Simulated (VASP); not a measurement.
# TiAu (Pmma) in VASP: single point with PBEsol+D4

Aim: the single point of TiAu with PBEsol+D4.

Program: VASP 6.6.1. These are calculated values, not measurements. Logs are shortened: lines on timing, memory, paths and dates and some standing lists are left out, and cuts for length are marked.

## (1) The structure

Symmetry: Pmma, No. 51, orthorhombic system. Conventional cell: a = 4.615 Å, b = 2.955 Å, c = 4.948 Å, α = 90.00°, β = 90.00°, γ = 90.00°. Ti (site symmetry mm2) has 8 Au at 2.83 to 2.90 Å and 4 Ti at 2.91 to 2.96 Å as nearest neighbours. Au (site symmetry mm2) is surrounded by 8 Ti at 2.83 to 2.90 Å and 4 Au at 2.89 to 2.96 Å.

The cell is a database's computed one.

## (2) Single point, PBEsol+D4

Input file INCAR:

```
ALGO     = Normal         # electronic algorithm
EDIFF    = 1E-7           # SCF threshold, eV
ENCUT    = 520            # plane-wave cutoff, eV
GGA      = PS             # functional
ISIF     = 2              # what is computed and relaxed
ISMEAR   = 1              # smearing method
IVDW     = 13             # dispersion correction
LASPH    = T              # aspherical terms in the spheres
LCHARG   = F              # write CHGCAR
LREAL    = F              # projectors in reciprocal space
LWAVE    = F              # write WAVECAR
NBANDS   = 31             # bands
NELM     = 100            # most SCF steps
PREC     = Accurate       # precision mode
SIGMA    = 0.2            # smearing width, eV
```

Input file KPOINTS:

```
k-points
0
Gamma
  6 10 6
```

Input file POSCAR:

```
TiAu
1.0
    4.6150713700      0.0000000000      0.0000000000
    0.0000000000      2.9551944000      0.0000000000
    0.0000000000      0.0000000000      4.9475130000
Ti Au
2 2
Direct
    0.2500000000      0.0000000000      0.8201905100
    0.7500000000      0.0000000000      0.1798094900
    0.2500000000      0.5000000000      0.3241104800
    0.7500000000      0.5000000000      0.6758895200
```

Potentials or basis: VASP PAW PBE potentials, release 64 (Ti_sv, Au).

The run is started by

```bash
$ cat potpaw_PBE.64/Ti_sv/POTCAR potpaw_PBE.64/Au/POTCAR > POTCAR
$ mpirun -np 1 vasp_std > vasp.out
```

OUTCAR:

```text
EDIFF = 1E-7
   ENCUT = 520
   GGA = PS
   ISIF = 2
   ISMEAR = 1
   IVDW = 13
   LASPH = T
   LREAL = F
   NELM = 100
   PREC = Accurate

 ion  position               nearest neighbor table
   1  0.250  0.000  0.820-   4 2.83   4 2.83   4 2.83   4 2.83   3 2.86   3 2.86   3 2.90   3 2.90
                             2 2.91   2 2.91
   2  0.750  0.000  0.180-   3 2.83   3 2.83   3 2.83   3 2.83   4 2.86   4 2.86   4 2.90   4 2.90
                             1 2.91   1 2.91
   3  0.250  0.500  0.324-   2 2.83   2 2.83   2 2.83   2 2.83   1 2.86   1 2.86   4 2.89   4 2.89
                             1 2.90   1 2.90
   4  0.750  0.500  0.676-   1 2.83   1 2.83   1 2.83   1 2.83   2 2.86   2 2.86   3 2.89   3 2.89
                             2 2.90   2 2.90

  LATTYP: Found a simple orthorhombic cell.
 ALAT       =     2.9551944000
 B/A-ratio  =     1.5616811435
 C/A-ratio  =     1.6741751406

  Lattice vectors:

 A1 = (   0.0000000000,  -2.9551944000,   0.0000000000)
 A2 = (   4.6150713700,   0.0000000000,   0.0000000000)
 A3 = (   0.0000000000,   0.0000000000,   4.9475130000)

Analysis of symmetry for initial positions (statically):
=====================================================================
 Subroutine PRICEL returns:
 Original cell was already a primitive cell.

 Routine SETGRP: Setting up the symmetry group for a
 simple orthorhombic supercell.

 Subroutine GETGRP returns: Found  8 space group operations
 (whereof  4 operations were pure point group operations)
 out of a pool of  8 trial point group operations.

The static configuration has the point symmetry C_2h.
 The point group associated with its full space group is D_2h.

Analysis of symmetry for dynamics (positions and initial velocities):
=====================================================================
 Subroutine PRICEL returns:
 Original cell was already a primitive cell.

 Routine SETGRP: Setting up the symmetry group for a
 simple orthorhombic supercell.

 Subroutine GETGRP returns: Found  8 space group operations
 (whereof  4 operations were pure point group operations)
 out of a pool of  8 trial point group operations.

The dynamic configuration has the point symmetry C_2h.
 The point group associated with its full space group is D_2h.

 Subroutine INISYM returns: Found  8 space group operations
 (whereof  4 operations are pure point group operations),
 and found     1 'primitive' translations

----------------------------------------------------------------------------------------

                                     Primitive cell

  volume of cell :      67.4763

  direct lattice vectors                    reciprocal lattice vectors
     4.615071370  0.000000000  0.000000000     0.216681373  0.000000000  0.000000000
     0.000000000  2.955194400  0.000000000     0.000000000  0.338387214  0.000000000
     0.000000000  0.000000000  4.947513000     0.000000000  0.000000000  0.202121753

  length of vectors
     4.615071370  2.955194400  4.947513000     0.216681373  0.338387214  0.202121753

  position of ions in fractional coordinates (direct lattice)
     0.250000000  0.000000000  0.820190510
     0.750000000  0.000000000  0.179809490
     0.250000000  0.500000000  0.324110480
     0.750000000  0.500000000  0.675889520

  ion indices of the primitive-cell ions
   primitive index   ion index
                 1           1
                 2           2
                 3           3
                 4           4

----------------------------------------------------------------------------------------

 KPOINTS: k-points

Automatic generation of k-mesh.
 Grid dimensions read from file:
 generate k-points for:    6   10    6

 Generating k-lattice:

  Cartesian coordinates                     Fractional coordinates (reciprocal lattice)
     0.036113562  0.000000000  0.000000000     0.166666667  0.000000000  0.000000000
     0.000000000  0.033838721  0.000000000     0.000000000  0.100000000  0.000000000
     0.000000000  0.000000000  0.033686959     0.000000000  0.000000000  0.166666667

  Length of vectors
     0.036113562  0.033838721  0.033686959

  Shift w.r.t. Gamma in fractional coordinates (k-lattice)
     0.000000000  0.000000000  0.000000000

 Subroutine IBZKPT returns following result:
 ===========================================

 Found     96 irreducible k-points:

 Following reciprocal coordinates:
            Coordinates               Weight
  0.000000  0.000000  0.000000      1.000000
  0.166667  0.000000  0.000000      2.000000
  0.333333  0.000000  0.000000      2.000000
  0.500000  0.000000  0.000000      1.000000
  0.000000  0.100000  0.000000      2.000000
  0.166667  0.100000  0.000000      4.000000
[... 16 lines left out ...]
  0.333333  0.500000  0.000000      2.000000
  0.500000  0.500000  0.000000      1.000000
 [... further k-points ...]
   k-points           NKPTS =     96   k-points in BZ     NKDIM =     96   number of bands    NBANDS=     31
   number of dos      NEDOS =    301   number of ions     NIONS =      4
   total plane-waves  NPLWV =  34560
   dimension x,y,z NGX =    36 NGY =   24 NGZ =   40
   dimension x,y,z NGXF=    72 NGYF=   48 NGZF=   80
   ions per type =               2   2
   NGX,Y,Z   is equivalent  to a cutoff of  12.97, 13.50, 13.44 a.u.
   NGXF,Y,Z  is equivalent  to a cutoff of  25.94, 27.00, 26.88 a.u.
 SYSTEM =  unknown system
   PREC   = accura    normal or accurate (medium, high low for compatibility)
   ISTART =      0    job   : 0-new  1-cont  2-samecut
   ICHARG =      2    charge: 1-file 2-atom 10-const
   ISPIN  =      1    spin polarized calculation?
   LNONCOLLINEAR =      F non collinear calculations
   LSORBIT =      F    spin-orbit coupling
   LASPH  =      T    aspherical Exc in radial PAW
   ENCUT  =  520.0 eV  38.22 Ry    6.18 a.u.   8.58  5.49  9.20*2*pi/ulx,y,z
   NELM   =    100;   NELMIN=  2; NELMDL= -5     # of ELM steps
   EDIFF  = 0.1E-06   stopping-criterion for ELM
   LREAL  =      F    real-space projection
   EDIFFG = 0.1E-05   stopping-criterion for IOM
   NSW    =      0    number of steps for IOM
   IBRION =     -1    ionic relax: 0-MD 1-quasi-New 2-CG
   NFREE  =      0    steps in history (QN), initial steepest desc. (CG)
   ISIF   =      2    stress and relaxation
   ISYM   =      2    0-nonsym 1-usesym 2-fastsym
   POTIM  = 0.5000    time-step for ionic-motion
   TEBEG  =    0.0;   TEEND  =   0.0 temperature during run
   PSTRESS=    0.0 pullay stress
   NELECT =      46.0000    total number of electrons
   NUPDOWN=      -1.0000    fix difference up-down
   EMIN   =  10.00;   EMAX   =-10.00  energy-range for DOS
   EFERMI =   0.00;   METHOD = LEGACY
   ISMEAR =     1;   SIGMA  =   0.20  broadening in eV -4-tet -1-fermi 0-gaus
   EFERMI_NEDOS =   21; number of points for ismear=-14 and -15
   IALGO  =     38    algorithm
   IMIX   =      4    mixing-type and parameters
     AMIX     =   0.40;   BMIX     =  1.00
     AMIX_MAG =   1.60;   BMIX_MAG =  1.00
  volume/ion in A,a.u.               =      16.87       113.84
  Fermi-wavevector in a.u.,A,eV,Ry     =   1.440822  2.722759 28.245256  2.075968
  Thomas-Fermi vector in A             =   2.559523
   LORBIT       =      0    0 simple, 1 ext, 2 COOP (PROOUT), +10 PAW based schemes
   GGA     = PS    functional components
   LHFCALC =     F    Hartree Fock is set to
   AEXX    =    0.0000 exact exchange contribution
   IVDW    =    13    specifies the selected vdW correction
   LEPSILON=     F    determine dielectric tensor
   LRPA    =     F    only Hartree local field effects (RPA)
 non-spin polarized calculation
 Methfessel and Paxton  Order N= 1 SIGMA  =   0.20
  energy-cutoff  :      520.00
  volume of cell :       67.48
 maximum number of plane-waves:      1834
 NGX is ok and might be reduce to    36
   NGX = 17   NGY = 11   NGZ = 19

 number of electron      46.0000003 magnetization

 Free energy of the ion-electron system (eV)
  ---------------------------------------------------
  ext. energy  EPLUGINS =         0.00000000
  ---------------------------------------------------
  free energy    TOTEN  =       -26.14294043 eV

  energy without entropy =      -26.13256853  energy(sigma->0) =      -26.13948313

 E-fermi :   9.3056     XC(G=0): -12.3736

 val. band max:        9.3002101272   @ k =   0.1667   0.2000   0.1667
 cond. band min:       9.3065972832   @ k =   0.1667   0.2000   0.0000
 fundamental gap:      0.0063871561
 Fermi energy:         9.3056095503

 k-point     1 :       0.0000    0.0000    0.0000
  band No.  band energies     occupation
      1     -47.6603      2.00000
      2     -47.6187      2.00000
      3     -24.1018      2.00000
      4     -24.0953      2.00000
      5     -23.9794      2.00000
      6     -23.8908      2.00000
[... 23 lines left out ...]
     30      11.7476     -0.00000
     31      12.1296     -0.00000

 k-point     2 :       0.1667    0.0000    0.0000
  band No.  band energies     occupation
      1     -47.6574      2.00000
      2     -47.6214      2.00000
      3     -24.1068      2.00000
      4     -24.0976      2.00000
      5     -23.9693      2.00000
      6     -23.8962      2.00000
[... 23 lines left out ...]
     30      11.6543     -0.00000
     31      11.8479     -0.00000

 k-point     3 :       0.3333    0.0000    0.0000
  band No.  band energies     occupation
      1     -47.6497      2.00000
      2     -47.6289      2.00000
      3     -24.1128      2.00000
      4     -24.1040      2.00000
      5     -23.9483      2.00000
      6     -23.9097      2.00000
[... 23 lines left out ...]
     30      11.5598     -0.00000
     31      11.6625     -0.00000

 k-point     4 :       0.5000    0.0000    0.0000
  band No.  band energies     occupation
      1     -47.6392      2.00000
      2     -47.6392      2.00000
      3     -24.1112      2.00000
      4     -24.1112      2.00000
      5     -23.9275      2.00000
      6     -23.9275      2.00000
[... 635 lines left out ...]
     30      13.0794     -0.00000
     31      13.3921      0.00000

 k-point    23 :       0.3333    0.5000    0.0000
  band No.  band energies     occupation
      1     -47.6156      2.00000
      2     -47.5956      2.00000
      3     -24.0984      2.00000
      4     -24.0750      2.00000
      5     -24.0737      2.00000
      6     -24.0713      2.00000
[... 23 lines left out ...]
     30      13.1644     -0.00000
     31      13.2623     -0.00000

 k-point    24 :       0.5000    0.5000    0.0000
  band No.  band energies     occupation
      1     -47.6057      2.00000
      2     -47.6057      2.00000
      3     -24.0855      2.00000
      4     -24.0855      2.00000
      5     -24.0757      2.00000
      6     -24.0757      2.00000
[... 23 lines left out ...]
     30      12.1521     -0.00000
     31      13.2058     -0.00000

 [... further k-points ...]

------------------------ aborting loop because EDIFF is reached ----------------------------------------

  DFT-D4 for vdW energy calculation

  Edisp (eV):   -0.99527

  FORCE on cell =-STRESS in cart. coord.  units (eV):
  Direction    XX          YY          ZZ          XY          YZ          ZX
  --------------------------------------------------------------------------------------
  -------------------------------------------------------------------------------------
  Total      -3.19079    -4.13829    -3.21317     0.00000     0.00000    -0.00000
  in kB     -75.76301   -98.26076   -76.29436     0.00000     0.00000    -0.00000
  external pressure =      -83.44 kB  Pullay stress =        0.00 kB

 VOLUME and BASIS-vectors are now :
 -----------------------------------------------------------------------------
  energy-cutoff  :      520.00
  volume of cell :       67.48
      direct lattice vectors                 reciprocal lattice vectors
     4.615071370  0.000000000  0.000000000     0.216681373  0.000000000  0.000000000
     0.000000000  2.955194400  0.000000000     0.000000000  0.338387214  0.000000000
     0.000000000  0.000000000  4.947513000     0.000000000  0.000000000  0.202121753

 POSITION                                       TOTAL-FORCE (eV/Angst)
 -----------------------------------------------------------------------------------
      1.15377      0.00000      4.05790         0.000000     -0.000000     -0.349053
      3.46130      0.00000      0.88961        -0.000000     -0.000000      0.349053
      1.15377      1.47760      1.60354        -0.000000      0.000000     -0.129179
      3.46130      1.47760      3.34397        -0.000000     -0.000000      0.129179
 -----------------------------------------------------------------------------------
    total drift:                                0.000000     -0.000000      0.000000

  FREE ENERGIE OF THE ION-ELECTRON SYSTEM (eV)
  ---------------------------------------------------
  free  energy   TOTEN  =       -27.1382055961 eV

  energy  without entropy=      -27.1278337024  energy(sigma->0) =      -27.13474830
```

Run time: 2.9 min. Hardware: 1 thread of AMD EPYC 7R13 (Zen 3), shared host; peak memory 0.27 GiB.

Results:

```yaml
Free_energy: -27.1382 eV
Pressure: -8.3 GPa
Largest_force: 0.349 eV/Å
Band_gap_on_the_k_mesh: none (metal or under the smearing width)
Dispersion_energy_per_atom: -0.249 eV
```

Forces in eV/Å, atoms in the order of the input:
```
Ti   0.000  0.000 -0.349
Ti   0.000  0.000  0.349
Au   0.000  0.000 -0.129
Au   0.000  0.000  0.129
```

Caveat: the PAW data sets were made with another functional, which shifts forces and pressure a little; pairwise dispersion overbinds metals, which lowers pressure and volume. Spin-orbit coupling is left out, which matters for the levels of Au.
